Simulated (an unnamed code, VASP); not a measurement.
# Ag3O in two plane-wave programs, part 2 of 2

Wanted: the spread between two codes on one cell, functional and k mesh. The cell is taken from a series of runs on this material, whose earlier steps may have relaxed, scaled, displaced or heated it; both programs get it as it stands.

VASP 6.6.1 and the unnamed code.

So far: The structure; the unnamed code: relaxation of cell and atoms, PBE with D3(BJ).

## Step 3: VASP: relaxation of cell and atoms, PBE with D3(BJ)

Level of this step: PBE with D3(BJ); plane waves and PAW (Ag, O) (VASP).

The same cell, functional, mesh and smearing now go to VASP, with its own data sets.

Lines of VASP's logs that name or quote its potential files are left out.

INCAR reads:

```
SYSTEM = Ag3O
PREC = Accurate
ENCUT = 600
EDIFF = 1E-07
NELM = 120
ISMEAR = 0
SIGMA = 0.1
LREAL = .FALSE.
ALGO = Normal
GGA = PE
IVDW = 12
NBANDS = 48
LASPH = .TRUE.
LORBIT = 11
LWAVE = .FALSE.
LCHARG = .FALSE.
ISIF = 3
IBRION = 2
NSW = 80
EDIFFG = -0.005
GGA_COMPAT = .FALSE.
NELMIN = 4
KPAR = 2
```

POSCAR reads:

```
Ag3O
1.0
    5.3180000000      0.0000000000      0.0000000000
   -2.6590000000      4.6055230000      0.0000000000
    0.0000000000      0.0000000000      4.9510000000
Ag O
6 2
Direct
    0.3108500270      0.0000000723      0.2228000404
    0.0000000362      0.3108500632      0.2228000404
    0.6891500453      0.6891500815      0.2228000404
    0.0000000362      0.6891500815      0.7771999596
    0.6891500453      0.0000000723      0.7771999596
    0.3108500270      0.3108500632      0.7771999596
    0.3333333695      0.6666667390      0.5000000000
    0.6666667028      0.3333334057      0.5000000000
```

KPOINTS reads:

```
Automatic mesh
0
Gamma
6 6 6
0 0 0
```

PAW data sets: Ag and O (PBE family, release 64).

Command:

```bash
$ mpirun -np 2 vasp_std
```

Numbers of over 12 decimals in the logs are rounded to 6 here.

Log:

```text
[banner, memory and clock lines left out]
running    2 mpi-ranks, on    1 nodes
 distrk:  each k-point on    1 cores,    2 groups
 distr:  one band on    1 cores,    1 groups

 POSCAR found type information on POSCAR AgO
 POSCAR found :  2 types and       8 ions
 LDA part: xc-table for (Slater+PW92), standard interpolation
 POSCAR, INCAR and KPOINTS ok, starting setup
 FFT: planning ... GRIDC
 FFT: planning ... GRID_SOFT
 FFT: planning ... GRID
 WAVECAR not read
 entering main loop
       N       E                     dE             d eps       ncg     rms          rms(c)
DAV:   1     0.640849275525E+03    0.64085E+03   -0.44577E+04  3264   0.182E+03
DAV:   2     0.276817194047E+01   -0.63808E+03   -0.60476E+03  3472   0.411E+02
DAV:   3    -0.317534556332E+02   -0.34522E+02   -0.33826E+02  3640   0.943E+01
DAV:   4    -0.321954676331E+02   -0.44201E+00   -0.44169E+00  3472   0.111E+01
DAV:   5    -0.321980328638E+02   -0.25652E-02   -0.25650E-02  3720   0.834E-01    0.186E+01
DAV:   6    -0.274362882205E+02    0.47617E+01   -0.25712E+01  4488   0.395E+01    0.143E+01
DAV:   7    -0.266672203299E+02    0.76907E+00   -0.44058E+00  3672   0.144E+01    0.865E+00
DAV:   8    -0.266479055251E+02    0.19315E-01   -0.11950E+00  3392   0.508E+00    0.242E+00
DAV:   9    -0.266361969051E+02    0.11709E-01   -0.67536E-02  4664   0.160E+00    0.404E-01
DAV:  10    -0.266348679518E+02    0.13290E-02   -0.17338E-02  3752   0.845E-01    0.219E-01
DAV:  11    -0.266344937345E+02    0.37422E-03   -0.15697E-03  3448   0.214E-01    0.674E-02
DAV:  12    -0.266345000467E+02   -0.63123E-05   -0.15230E-04  3544   0.606E-02    0.251E-02
DAV:  13    -0.266344944696E+02    0.55771E-05   -0.24732E-05  3712   0.252E-02    0.717E-03
DAV:  14    -0.266344946830E+02   -0.21332E-06   -0.35300E-06  3640   0.119E-02    0.117E-03
DAV:  15    -0.266344947730E+02   -0.90032E-07   -0.38314E-07  3056   0.336E-03
   1 F= -.30125880E+02 E0= -.30121793E+02  d E =-.301259E+02
[... from here on, the cycles between the ionic steps are left out ...]
   2 F= -.30130897E+02 E0= -.30126620E+02  d E =-.501728E-02
   3 F= -.30131118E+02 E0= -.30126790E+02  d E =-.523801E-02
   4 F= -.30132509E+02 E0= -.30128066E+02  d E =-.139131E-02
   5 F= -.30132839E+02 E0= -.30128286E+02  d E =-.172095E-02
   6 F= -.30133734E+02 E0= -.30129085E+02  d E =-.894766E-03
   7 F= -.30135328E+02 E0= -.30130402E+02  d E =-.248926E-02
   8 F= -.30133661E+02 E0= -.30128266E+02  d E =-.821982E-03
   9 F= -.30135547E+02 E0= -.30130492E+02  d E =-.270795E-02
  10 F= -.30135609E+02 E0= -.30130579E+02  d E =-.616647E-04
 trial-energy change:   -0.000062  1 .order   -0.000061   -0.000104   -0.000018
 step:   0.9398(harm=  0.9500)  dis= 0.00091  next Energy=   -30.135610 (dE=-0.634E-04)
 bond charge predicted
       N       E                     dE             d eps       ncg     rms          rms(c)
DAV:   1    -0.266241202339E+02    0.42760E-03   -0.15033E-03  3296   0.191E-01    0.294E-02
DAV:   2    -0.266241032015E+02    0.17032E-04   -0.67494E-05  3592   0.506E-02    0.124E-02
DAV:   3    -0.266241018790E+02    0.13225E-05   -0.31367E-06  4064   0.145E-02    0.849E-03
DAV:   4    -0.266241019191E+02   -0.40098E-07   -0.10639E-06  3752   0.697E-03    0.425E-03
DAV:   5    -0.266241022939E+02   -0.37484E-06   -0.44864E-07  3408   0.410E-03    0.117E-03
DAV:   6    -0.266241023270E+02   -0.33111E-07   -0.74762E-08  1672   0.165E-03
  11 F= -.30135611E+02 E0= -.30130586E+02  d E =-.638112E-04
 curvature:  -0.90 expect dE=-0.903E-05 dE for cont linesearch -0.457E-08
 trial: gam= 0.05760 g(F)=  0.517E-05 g(S)=  0.482E-05 ort = 0.113E-05 (trialstep = 0.818E+00)
 search vector abs. value=  0.110E-04
 reached required accuracy - stopping structural energy minimisation
```

Parts of OUTCAR (step 3):

```text
ion  position               nearest neighbor table
   1  0.311  0.000  0.223-   7 2.29   8 2.29   4 2.76   6 2.76   3 2.86   2 2.86   5 2.99   2 3.18
                             3 3.18   3 3.18   2 3.18   4 3.20   6 3.20   5 3.40
   2  0.000  0.311  0.223-   7 2.29   8 2.29   5 2.76   6 2.76   3 2.86   1 2.86   4 2.99   1 3.18
                             3 3.18   3 3.18   1 3.18   5 3.20   6 3.20   4 3.40
   3  0.689  0.689  0.223-   8 2.29   7 2.29   5 2.76   4 2.76   2 2.86   1 2.86   6 2.99   1 3.18
                             2 3.18   2 3.18   1 3.18   5 3.20   4 3.20   6 3.40
   4  0.000  0.689  0.777-   8 2.29   7 2.29   1 2.76   3 2.76   6 2.86   5 2.86   2 2.99   5 3.18
                             6 3.18   6 3.18   5 3.18   1 3.20   3 3.20   2 3.40
   5  0.689  0.000  0.777-   7 2.29   8 2.29   3 2.76   2 2.76   4 2.86   6 2.86   1 2.99   6 3.18
                             4 3.18   4 3.18   6 3.18   3 3.20   2 3.20   1 3.40
   6  0.311  0.311  0.777-   7 2.29   8 2.29   1 2.76   2 2.76   4 2.86   5 2.86   3 2.99   5 3.18
                             4 3.18   4 3.18   5 3.18   1 3.20   2 3.20   3 3.40
   7  0.333  0.667  0.500-   2 2.29   6 2.29   1 2.29   5 2.29   4 2.29   3 2.29
   8  0.667  0.333  0.500-   3 2.29   4 2.29   1 2.29   5 2.29   6 2.29   2 2.29

  LATTYP: Found a hexagonal cell.
 ALAT       =     5.3180000000
 C/A-ratio  =     0.9309890936

 Subroutine GETGRP returns: Found 12 space group operations
 (whereof 12 operations were pure point group operations)

The static configuration has the point symmetry D_3d.

 Found     34 irreducible k-points:

   k-points           NKPTS =     34   k-points in BZ     NKDIM =     34   number of bands    NBANDS=     48

   dimension x,y,z NGX =    42 NGY =   42 NGZ =   40
   dimension x,y,z NGXF=    84 NGYF=   84 NGZF=   80

   ENCUT  =  600.0 eV  44.10 Ry    6.64 a.u.  10.62 10.62  9.89*2*pi/ulx,y,z

   NELECT =      78.0000    total number of electrons

 k-points in reciprocal lattice and weights: Automatic mesh
   0.00000000  0.00000000  0.00000000       0.005
   0.16666667  0.00000000  0.00000000       0.028
   0.33333333  0.00000000  0.00000000       0.028
   0.50000000  0.00000000  0.00000000       0.014
   0.16666667  0.16666667  0.00000000       0.028
   0.33333333  0.16666667  0.00000000       0.056
   0.33333333  0.33333333  0.00000000       0.009
   0.00000000  0.00000000  0.16666667       0.009
   0.16666667  0.00000000  0.16666667       0.056
[...]
0.33333333  0.16666667  0.50000000       0.056
   0.33333333  0.33333333  0.50000000       0.009

 Edisp (eV)   -3.51106

 average (electrostatic) potential at core
       1 -71.4967       2 -71.4967       3 -71.4967       4 -71.4967       5 -71.4967
       6 -71.4967       7 -68.0706       8 -68.0706

 E-fermi :   6.8794

 k-point     1 :       0.0000    0.0000    0.0000
  band No.  band energies     occupation
    ...
     34       5.2177      2.00000
     35       5.3088      2.00000
     36       5.3088      2.00000
     37       6.1810      2.00000
     38       6.1810      2.00000
     39       7.0740      0.00592
     40       8.6589      0.00000
     41      11.3179      0.00000
     42      11.3179      0.00000
     43      11.9878      0.00000
    ...

 k-point     2 :       0.1667    0.0000    0.0000
  band No.  band energies     occupation
    ...
     35       5.3001      2.00000
     36       5.4218      2.00000
     37       5.8880      2.00000
     38       6.2655      2.00000
     39       6.8130      1.65251
     40       8.6636      0.00000
     41      10.2006      0.00000
     42      10.8879      0.00000
     43      11.2144      0.00000
     44      11.8558      0.00000
    ...

 k-point     3 :       0.3333    0.0000    0.0000
  band No.  band energies     occupation
    ...
     35       5.3594      2.00000
     36       5.5793      2.00000
     37       5.7992      2.00000
     38       6.1926      2.00000
     39       6.4772      2.00000
     40       7.4170      0.00000
     41       9.3393      0.00000
     42      10.3014      0.00000
     43      11.6275      0.00000
     44      11.7295      0.00000
    ...

 Edisp (eV)   -3.51151

  Total       0.01609     0.01609     0.01680    -0.00000    -0.00000     0.00000
  in kB       0.21385     0.21385     0.22327    -0.00000    -0.00000     0.00000
  external pressure =        0.22 kB  Pullay stress =        0.00 kB

  energy-cutoff  :      600.00
  volume of cell :      120.55
      direct lattice vectors                 reciprocal lattice vectors
     5.271447409  0.000000000  0.000000000     0.189701219  0.109524052 -0.000000000
    -2.635723704  4.565207276  0.000000000    -0.000000000  0.219048104  0.000000000
     0.000000000 -0.000000000  5.009349542    -0.000000000 -0.000000000  0.199626716

 POSITION                                       TOTAL-FORCE (eV/Angst)
 -----------------------------------------------------------------------------------
      1.64843      0.00000      1.09764         0.002902      0.000000      0.003075
     -0.82421      1.42758      1.09764        -0.001451      0.002513      0.003075
      1.81151      3.13763      1.09764        -0.001451     -0.002513      0.003075
     -1.81151      3.13763      3.91171         0.001451     -0.002513     -0.003075
      3.62302      0.00000      3.91171        -0.002902      0.000000     -0.003075
      0.82421      1.42758      3.91171         0.001451      0.002513     -0.003075
     -0.00000      3.04347      2.50467        -0.000000      0.000000     -0.000000
      2.63572      1.52174      2.50467        -0.000000      0.000000     -0.000000
 -----------------------------------------------------------------------------------
    total drift:                                0.000000     -0.001298      0.000000

  FREE ENERGIE OF THE ION-ELECTRON SYSTEM (eV)
  ---------------------------------------------------
  free  energy   TOTEN  =       -30.1356108636 eV

  energy  without entropy=      -30.1255609531  energy(sigma->0) =      -30.13058591

 reached required accuracy - stopping structural energy minimisation

 total charge
# of ion       s       p       d       tot
------------------------------------------
    1        0.362   0.271   9.189   9.822
    2        0.362   0.271   9.189   9.822
    3        0.362   0.271   9.189   9.822
    4        0.362   0.271   9.189   9.822
    5        0.362   0.271   9.189   9.822
    6        0.362   0.271   9.189   9.822
    7        1.578   3.310   0.000   4.888
    8        1.578   3.310   0.000   4.888
--------------------------------------------------
tot          5.329   8.246  55.135  68.710

[... 3 further parts left out ...]
```

CONTCAR:

```
Ag3O
   1.00000000000000
     5.2714474088046286    0.0000000000000000    0.0000000000000000
    -2.6357237044023143    4.5652072759599545    0.0000000000000000
     0.0000000000000000   -0.0000000000000000    5.0093495424920595
  Ag              O
     6     2
Direct
     0.3127085869372166    0.0000000722999971    0.2191183877492992
     0.0000000362001720    0.3127086231375613    0.2191183877492992
     0.6872914853626149    0.6872915215624419    0.2191183877492992
     0.0000000361998269    0.6872915215624419    0.7808816122507007
     0.6872914853627876    0.0000000722999971    0.7808816122507007
     0.3127085869373892    0.3127086231375613    0.7808816122507007
     0.3333333694999965    0.6666667390000001    0.5000000000000000
     0.6666667028000006    0.3333334057000030    0.5000000000000000
```

## Step 4: Side by side

Known differences besides the potentials themselves: the data sets hold 126 valence electrons in the unnamed code (on its default PAW (the set named soft_2) files) and 78 in VASP; the cutoff is 420 eV in the unnamed code and 600 eV in VASP; the unnamed code adds a Pulay correction to the stress that steers its cell, VASP none. Total energies have different zeros and are not compared.

Both answers:

| quantity | unnamed code | VASP | difference |
| --- | --- | --- | --- |
| volume (Å³) | 120.86 | 120.55 | +0.25 % |
| edge a after relaxation, in the typed setting (Å) | 5.276 | 5.271 | +0.09 % |
| edge c after relaxation, in the typed setting (Å) | 5.013 | 5.009 | +0.08 % |

## Step 5: Results

| Item | Value |
| --- | --- |
| difference in volume (relaxation of cell and atoms, PBE with D3(BJ)) | 0.25 % |

The difference in volume is 0.25 % (relaxation of cell and atoms, PBE with D3(BJ)), within the 1.2 % picked in this series as the mark of a large difference, as far as the stopping tolerances let one tell. The data sets hold unlike numbers of valence electrons (126 in the unnamed code and 78 in VASP), so part of the differences may come from the potentials. Such differences can come from data sets, numerical settings and the points named under the comparisons, not from the functional's error against experiment.

[Lines on the potential files, build, host, timing and source positions are cut from VASP's logs without a mark.]

[Logs are printed without paths, hosts, clocks, repeated set-up lines and the standing remarks that a program may print on its own settings, such as how far it seeks lower states.]

[Hosts, paths, dates, database ids (printed as entryN), source tags and the programs' standing remarks are cut or masked in the printed files.]

[VASP runs that did not converge can be left out without a line of their own.]
